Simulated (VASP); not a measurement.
# MnSe, DFT+U run: which settings are enough?

MnSe, F-43m (no. 216), 4 atoms in the cell. R2SCAN, DFT+U; PAW potentials Se, Mn_pv (PBE set). VASP 6.6.1.

Wanted: pressure within 0.5 GPa; gap within 0.02 eV; site moments within 0.02 μB; forces within 0.01 eV/Å.

U: 3 eV on Mn d; Moments started: antiparallel; LDAUTYPE: 2.

POSCAR:
```
MnSe
1.0
    0.0000000000      2.9100000000      2.9100000000
    0.0000000000     -2.9100000000      2.9100000000
    5.8200000000      0.0000000000      0.0000000000
Se Mn
2 2
Direct
    0.5000000000      0.0000000000      0.7500000000
    0.0000000000      0.5000000000      0.2500000000
    0.0000000000      0.0000000000      0.0000000000
    0.5000000000      0.5000000000      0.5000000000
```

The series start from LMAXMIX: 4; Density mixing: linear for magnets; Electronic algorithm: Normal; k-point spacing (1/Å): 0.35; Cutoff (eV): 430; Precision mode: Accurate. Each series keeps the choices made before it, and each single choice may use up half of a tolerance.

## LMAXMIX

| LMAXMIX | Pressure (GPa) | Gap (eV) | Site moments, largest deviation (μB) | Forces, largest deviation (eV/Å) | SCF iterations | Time (s) |
|---|---|---|---|---|---|---|
| 4 | 3.86 | 2.834 | 0.000 | 0.000 | 18 | 56 |
| 2 | 3.87 | 2.834 | 0.000 | 0.000 | 17 | 48 |

Chosen: 4; no other choice that stays within half of the tolerance saves 30 % of the time.

## Density mixing

| Density mixing | Pressure (GPa) | Gap (eV) | Site moments, largest deviation (μB) | Forces, largest deviation (eV/Å) | SCF iterations | Time (s) |
|---|---|---|---|---|---|---|
| linear for magnets | 3.86 | 2.834 | 0.000 | 0.000 | 18 | 56 |
| default | 3.86 | 2.834 | 0.000 | 0.000 | 18 | 48 |
| AMIX 0.2, AMIX_MAG 0.8 | 3.88 | 2.834 | 0.000 | 0.000 | 19 | 58 |

Chosen: linear for magnets.

## Electronic algorithm

| Electronic algorithm | Pressure (GPa) | Gap (eV) | Site moments, largest deviation (μB) | Forces, largest deviation (eV/Å) | SCF iterations | Time (s) |
|---|---|---|---|---|---|---|
| Normal | 3.86 | 2.834 | 0.000 | 0.000 | 18 | 56 |
| Fast | 3.86 | 2.834 | 0.000 | 0.000 | 21 | 75 |
| All | 3.86 | 2.834 | 0.000 | 0.000 | 21 | 82 |
| Damped | 3.86 | 2.834 | 0.000 | 0.000 | 25 | 57 |

Chosen: Normal.

## k-point spacing (1/Å)

| k-point spacing (1/Å) | Pressure (GPa) | Gap (eV) | Site moments, largest deviation (μB) | Forces, largest deviation (eV/Å) | SCF iterations | Time (s) |
|---|---|---|---|---|---|---|
| 0.6 | 3.98 | 2.836 | 0.005 | 0.000 | 17 | 24 |
| 0.45 | 3.89 | 2.834 | 0.001 | 0.000 | 18 | 41 |
| 0.35 | 3.86 | 2.834 | 0.001 | 0.000 | 18 | 56 |
| 0.27 | 3.86 | 2.834 | 0.000 | 0.000 | 17 | 120 |
| 0.2 (reference) | 3.86 | 2.834 | 0.000 | 0.000 | 17 | 232 |

Chosen: 0.6, the loosest value from which every tighter one stays within half of the tolerance.

## Cutoff (eV)

| Cutoff (eV) | Pressure (GPa) | Gap (eV) | Site moments, largest deviation (μB) | Forces, largest deviation (eV/Å) | SCF iterations | Time (s) |
|---|---|---|---|---|---|---|
| 300 | 3.98 | 2.831 | 0.003 | 0.000 | 17 | 22 |
| 360 | 3.99 | 2.833 | 0.002 | 0.000 | 17 | 26 |
| 430 | 3.98 | 2.836 | 0.001 | 0.000 | 17 | 24 |
| 520 | 4.17 | 2.837 | 0.001 | 0.000 | 17 | 34 |
| 700 (reference) | 4.11 | 2.837 | 0.000 | 0.000 | 17 | 42 |

Chosen: 300.

## Precision mode

| Precision mode | Pressure (GPa) | Gap (eV) | Site moments, largest deviation (μB) | Forces, largest deviation (eV/Å) | SCF iterations | Time (s) |
|---|---|---|---|---|---|---|
| Accurate | 3.98 | 2.831 | 0.000 | 0.000 | 17 | 22 |
| Normal | 4.16 | 2.832 | 0.001 | 0.000 | 16 | 11 |

Chosen: Normal, the fastest of those that stay within half of the tolerance.

## All choices together

| Input | Pressure (GPa) | Gap (eV) | Site moments, largest deviation (μB) | Forces, largest deviation (eV/Å) | Time (s) |
|---|---|---|---|---|---|
| U tags alone: default cutoff, precision, mixing, smearing and parallel starting moments (naive) | 3.21 | 1.304 | 9.131 | 0.000 | 12 |
| chosen settings | 4.16 | 2.832 | 0.008 | 0.000 | 11 |
| reference settings throughout | 3.99 | 2.835 | 0.000 | 0.000 | 260 |

The tolerance is met.

Values of the reference run: Site moments: 0, 0, 4.527, -4.527 μB.

## The input

INCAR:
```
SYSTEM = MnSe
  ALGO = Normal
  AMIX = 0.2
  AMIX_MAG = 0.8
  BMIX = 1E-4
  BMIX_MAG = 1E-4
  EDIFF = 1E-6
  ENCUT = 300
  ISIF = 2
  ISMEAR = 0
  ISPIN = 2
  LASPH = .TRUE.
  LCHARG = .FALSE.
  LDAU = .TRUE.
  LDAUJ = 0 0
  LDAUL = -1 2
  LDAUPRINT = 1
  LDAUTYPE = 2
  LDAUU = 0 3
  LMAXMIX = 4
  LMIXTAU = .TRUE.
  LORBIT = 11
  LREAL = .FALSE.
  LWAVE = .FALSE.
  MAGMOM = 0 0 5 -5
  METAGGA = R2SCAN
  NELM = 200
  PREC = Normal
  SIGMA = 0.05
```

KPOINTS:
```
Automatic mesh
0
Gamma
  3 3 2
  0 0 0
```

Commands:
```
cat potpaw_PBE.64/Se/POTCAR potpaw_PBE.64/Mn_pv/POTCAR > POTCAR
mpirun -np 4 vasp_std > vasp.out
```

Limits: The series keep one set of starting moments.

The chosen input took VASP 6.6.1 11 s on 4 cores (Intel Xeon Platinum 8488C (Sapphire Rapids)), a shared host.
